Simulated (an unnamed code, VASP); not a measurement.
# SrTiO3 (Tausonite) in two plane-wave programs

One calculation is typed for both programs; each brings its own data sets. How far apart do they land? The cell is taken from a series of runs on this material, whose earlier steps may have relaxed, scaled, displaced or heated it; both programs get it as it stands.

Program: the unnamed code. Level of theory: plane waves, with VASP 6.6.1 beside it; HSE06. Results are calculated unless marked as measured.

## (1) Set-up

Symmetry: P4/mmm, No. 123, tetragonal system. Conventional cell: a = 3.905 Å, b = 3.905 Å, c = 3.749 Å, α = 90.00°, β = 90.00°, γ = 90.00°. Nearest to Sr lie 12 O at 2.71 to 2.76 Å. Nearest to Ti lie 6 O at 1.87 to 1.95 Å. O has 2 Ti at 1.95 Å and 4 Sr at 2.71 Å nearest. Nearest to O lie 2 Ti at 1.87 Å and 4 Sr at 2.76 Å. Farther neighbours and most contacts between anions are not listed.

Coordinates:

```cif
data_structure
_symmetry_space_group_name_H-M 'P4/mmm'
_symmetry_Int_Tables_number 123
_cell_length_a 3.9053
_cell_length_b 3.9053
_cell_length_c 3.7491
_cell_angle_alpha 90.000
_cell_angle_beta 90.000
_cell_angle_gamma 90.000
_cell_volume 57.18
loop_
_atom_site_label
_atom_site_type_symbol
_atom_site_symmetry_multiplicity
_atom_site_Wyckoff_symbol
_atom_site_fract_x
_atom_site_fract_y
_atom_site_fract_z
_atom_site_occupancy
Sr1 Sr 1 d 0.50000 0.50000 0.50000 1
Ti1 Ti 1 a 0.00000 0.00000 0.00000 1
O1 O 2 f 0.50000 0.00000 0.00000 1
O2 O 1 b 0.00000 0.00000 0.50000 1
```

## (2) VASP: single point, HSE06

With cell and atoms fixed, the geometry can't cause a difference; cores, projectors, grids and the points listed under the comparison can.

Lines of VASP's logs that name or quote its potential files are left out.

The run reads the wave functions of an earlier VASP run, which isn't shown here.

Input file INCAR:

```
SYSTEM = SrTiO3
PREC = Accurate
ENCUT = 520
EDIFF = 1E-06
NELM = 100
ISMEAR = 0
SIGMA = 0.01
LREAL = .FALSE.
ALGO = Normal
LHFCALC = .TRUE.
AEXX = 0.25
GGA = PE
HFSCREEN = 0.208
LASPH = .TRUE.
NBANDS = 26
PRECFOCK = Fast
LORBIT = 11
LWAVE = .FALSE.
LCHARG = .FALSE.
KPAR = 8
ISIF = 2
```

Input file POSCAR:

```
SrTiO3
1.0
    3.9052800000      0.0000000000      0.0000000000
    0.0000000000      3.9052800000      0.0000000000
    0.0000000000      0.0000000000      3.7490688000
Sr Ti O
1 1 3
Direct
    0.5000000000      0.5000000000      0.5000000000
    0.0000000000      0.0000000000      0.0000000000
    0.5000000000      0.0000000000      0.0000000000
    0.0000000000      0.5000000000      0.0000000000
    0.0000000000      0.0000000000      0.5000000000
```

Input file KPOINTS:

```
Automatic mesh
0
Gamma
4 4 4
0 0 0
```

PAW data sets: Sr_sv, Ti_sv and O (PBE family, release 64).

Run with:

```console
> mpirun -np 8 vasp_std
```

Numbers of over 12 decimals in the logs are rounded to 6 here.

Log:

```text
[banner, memory and clock lines left out]
running    8 mpi-ranks, on    1 nodes
 distrk:  each k-point on    1 cores,    8 groups
 distr:  one band on    1 cores,    1 groups

 POSCAR found type information on POSCAR SrTiO
 POSCAR found :  3 types and       5 ions
|                                                                             |
|           W    W    AA    RRRRR   N    N  II  N    N   GGGG   !!!           |
|           W    W   A  A   R    R  NN   N  II  NN   N  G    G  !!!           |
|           W    W  A    A  R    R  N N  N  II  N N  N  G       !!!           |
|           W WW W  AAAAAA  RRRRR   N  N N  II  N  N N  G  GGG   !            |
|           WW  WW  A    A  R   R   N   NN  II  N   NN  G    G                |
|           W    W  A    A  R    R  N    N  II  N    N   GGGG   !!!           |
|                                                                             |
|     For optimal performance we recommend to set                             |
|       NCORE = 2 up to number-of-cores-per-socket                            |
|     NCORE specifies how many cores store one orbital (NPAR=cpu/NCORE).      |
|     This setting can greatly improve the performance of VASP for DFT.       |
|     The default, NCORE=1 might be grossly inefficient on modern             |
|     multi-core architectures or massively parallel machines. Do your        |
|     Unfortunately you need to use the default for GW and RPA                |
|     calculations (for HF NCORE is supported but not extensively tested      |
|     yet).                                                                   |
|                                                                             |

 LDA part: xc-table for (Slater+PW92), standard interpolation
 found WAVECAR, reading the header
 POSCAR, INCAR and KPOINTS ok, starting setup
 FFT: planning ... GRIDC
 FFT: planning ... GRID_SOFT
 FFT: planning ... GRID
 reading WAVECAR
 the WAVECAR file was read successfully
 initial charge from wavefunction
 entering main loop
       N       E                     dE             d eps       ncg     rms          rms(c)
DAV:   1    -0.486363253227E+02   -0.48636E+02   -0.16869E+00  1104   0.128E+01    0.380E+00
DAV:   2    -0.484912510545E+02    0.14507E+00   -0.36916E-01  1038   0.969E+00    0.150E+00
DAV:   3    -0.485065176751E+02   -0.15267E-01   -0.69712E-02  1358   0.218E+00    0.102E+00
DAV:   4    -0.485031347224E+02    0.33830E-02   -0.15215E-02  1244   0.133E+00    0.636E-01
DAV:   5    -0.485036298148E+02   -0.49509E-03   -0.22977E-03  1134   0.338E-01    0.396E-01
DAV:   6    -0.485034806145E+02    0.14920E-03   -0.36035E-04  1334   0.216E-01    0.211E-01
DAV:   7    -0.485034970834E+02   -0.16469E-04   -0.13638E-04  1058   0.857E-02    0.118E-01
DAV:   8    -0.485035005667E+02   -0.34832E-05   -0.33869E-05  1346   0.671E-02    0.702E-02
DAV:   9    -0.485035052483E+02   -0.46817E-05   -0.72147E-06  1138   0.244E-02    0.412E-02
DAV:  10    -0.485035078117E+02   -0.25634E-05   -0.22890E-06   918   0.131E-02    0.241E-02
DAV:  11    -0.485035092526E+02   -0.14409E-05   -0.89088E-07   580   0.766E-03    0.141E-02
DAV:  12    -0.485035100303E+02   -0.77764E-06   -0.46498E-07   570   0.564E-03
   1 F= -.48503510E+02 E0= -.48503510E+02  d E =-.485915E-51
```

From OUTCAR (step 2):

```text
ion  position               nearest neighbor table
   1  0.500  0.500  0.500-   3 2.71   4 2.71   3 2.71   4 2.71   3 2.71   3 2.71   4 2.71   4 2.71
                             5 2.76   5 2.76   5 2.76   5 2.76   2 3.34   2 3.34   2 3.34   2 3.34
   2  0.000  0.000  0.000-   5 1.87   5 1.87   3 1.95   4 1.95   4 1.95   3 1.95   1 3.34   1 3.34
                             1 3.34   1 3.34   1 3.34   1 3.34   1 3.34   1 3.34
   3  0.500  0.000  0.000-   2 1.95   2 1.95   1 2.71   1 2.71   1 2.71   1 2.71
   4  0.000  0.500  0.000-   2 1.95   2 1.95   1 2.71   1 2.71   1 2.71   1 2.71
   5  0.000  0.000  0.500-   2 1.87   2 1.87   1 2.76   1 2.76   1 2.76   1 2.76

  LATTYP: Found a simple tetragonal cell.
 ALAT       =     3.9052800000
 C/A-ratio  =     0.9600000000

 Subroutine GETGRP returns: Found 16 space group operations
 (whereof 16 operations were pure point group operations)

The static configuration has the point symmetry D_4h.

 Found     18 irreducible k-points:

   k-points           NKPTS =     18   k-points in BZ     NKDIM =     64   number of bands    NBANDS=     26

   dimension x,y,z NGX =    30 NGY =   30 NGZ =   28
   dimension x,y,z NGXF=    60 NGYF=   60 NGZF=   56

   ENCUT  =  520.0 eV  38.22 Ry    6.18 a.u.   7.26  7.26  6.97*2*pi/ulx,y,z

   NELECT =      40.0000    total number of electrons

 k-points in reciprocal lattice and weights: Automatic mesh
   0.00000000  0.00000000  0.00000000       0.016
   0.25000000  0.00000000  0.00000000       0.062
   0.50000000  0.00000000  0.00000000       0.031
   0.25000000  0.25000000  0.00000000       0.062
   0.50000000  0.25000000  0.00000000       0.062
   0.50000000  0.50000000  0.00000000       0.016
   0.00000000  0.00000000  0.25000000       0.031
   0.25000000  0.00000000  0.25000000       0.125
   0.50000000  0.00000000  0.25000000       0.062
[...]
0.50000000  0.25000000  0.50000000       0.062
   0.50000000  0.50000000  0.50000000       0.016

  exchange ACFDT corr.  =         0.00000000  see jH, gK, PRB 81, 115126

 average (electrostatic) potential at core
       1 -29.6730       2 -71.1681       3 -62.8023       4 -62.8023       5 -63.0274

 E-fermi :   3.5982

 k-point     1 :       0.0000    0.0000    0.0000
  band No.  band energies     occupation
    ...
     16       2.1052      2.00000
     17       2.2331      2.00000
     18       3.1141      2.00000
     19       3.1141      2.00000
     20       3.1250      2.00000
     21       6.8228      0.00000
     22       6.8894      0.00000
     23       6.8894      0.00000
     24       9.3573      0.00000
     25       9.6380      0.00000
    ...

 k-point     2 :       0.2500    0.0000    0.0000
  band No.  band energies     occupation
    ...
     16       1.6062      2.00000
     17       1.6139      2.00000
     18       1.6898      2.00000
     19       2.8487      2.00000
     20       2.8609      2.00000
     21       6.9819      0.00000
     22       7.9781      0.00000
     23       7.9993      0.00000
     24       9.5857      0.00000
     25      10.9672      0.00000
    ...

 k-point     3 :       0.5000    0.0000    0.0000
  band No.  band energies     occupation
    ...
     16       0.9953      2.00000
     17       1.0567      2.00000
     18       1.2755      2.00000
     19       2.6721      2.00000
     20       2.7188      2.00000
     21       7.0795      0.00000
     22       8.9806      0.00000
     23       9.0041      0.00000
     24       9.6098      0.00000
     25      12.0552      0.00000
    ...

  Total        1.3947997      1.3947997      5.8423478      0.0000000      0.0000000      0.0000000
  in kB       39.0836092     39.0836092    163.7081224      0.0000000      0.0000000      0.0000000
  external PRESSURE =      80.6251136 kB  Pullay stress =       0.0000000 kB

  energy-cutoff  :      520.00
  volume of cell :       57.18
      direct lattice vectors                 reciprocal lattice vectors
     3.905280000  0.000000000  0.000000000     0.256063586  0.000000000  0.000000000
     0.000000000  3.905280000  0.000000000     0.000000000  0.256063586  0.000000000
     0.000000000  0.000000000  3.749068800     0.000000000  0.000000000  0.266732902

 POSITION                                       TOTAL-FORCE (eV/Angst)
 -----------------------------------------------------------------------------------
      1.95264      1.95264      1.87453         0.000000      0.000000      0.000000
      0.00000      0.00000      0.00000         0.000000      0.000000      0.000000
      1.95264      0.00000      0.00000         0.000000      0.000000      0.000000
      0.00000      1.95264      0.00000         0.000000      0.000000      0.000000
      0.00000      0.00000      1.87453         0.000000      0.000000      0.000000
 -----------------------------------------------------------------------------------
    total drift:                                0.000000      0.000003     -0.000005

  FREE ENERGIE OF THE ION-ELECTRON SYSTEM (eV)
  ---------------------------------------------------
  free  energy   TOTEN  =       -48.5035100303 eV

  energy  without entropy=      -48.5035100303  energy(sigma->0) =      -48.50351003

 total charge
# of ion       s       p       d       tot
------------------------------------------
    1        1.999   5.851   0.192   8.042
    2        2.248   6.374   1.675  10.298
    3        1.566   3.546   0.000   5.112
    4        1.566   3.546   0.000   5.112
    5        1.575   3.573   0.000   5.148
--------------------------------------------------
tot          8.955  22.890   1.867  33.712

[... 3 further parts left out ...]
```

This run has no spin polarisation, so a moment on Ti, if there is one, isn't seen. The gap is read on the k-mesh alone, so it is an upper bound where the band edges lie off the mesh. The PAW data sets were made with PBE, which is usual practice but a small mismatch for other functionals.

[end of part 1 of 2]

[Lines on the potential files, build, host, timing and source positions are cut from VASP's logs without a mark.]

[Logs are printed without paths, hosts, clocks, repeated set-up lines and the standing remarks that a program may print on its own settings, such as how far it seeks lower states.]

[Hosts, paths, dates, database ids (printed as entryN), source tags and the programs' standing remarks are cut or masked in the printed files.]

[VASP runs that did not converge can be left out without a line of their own.]
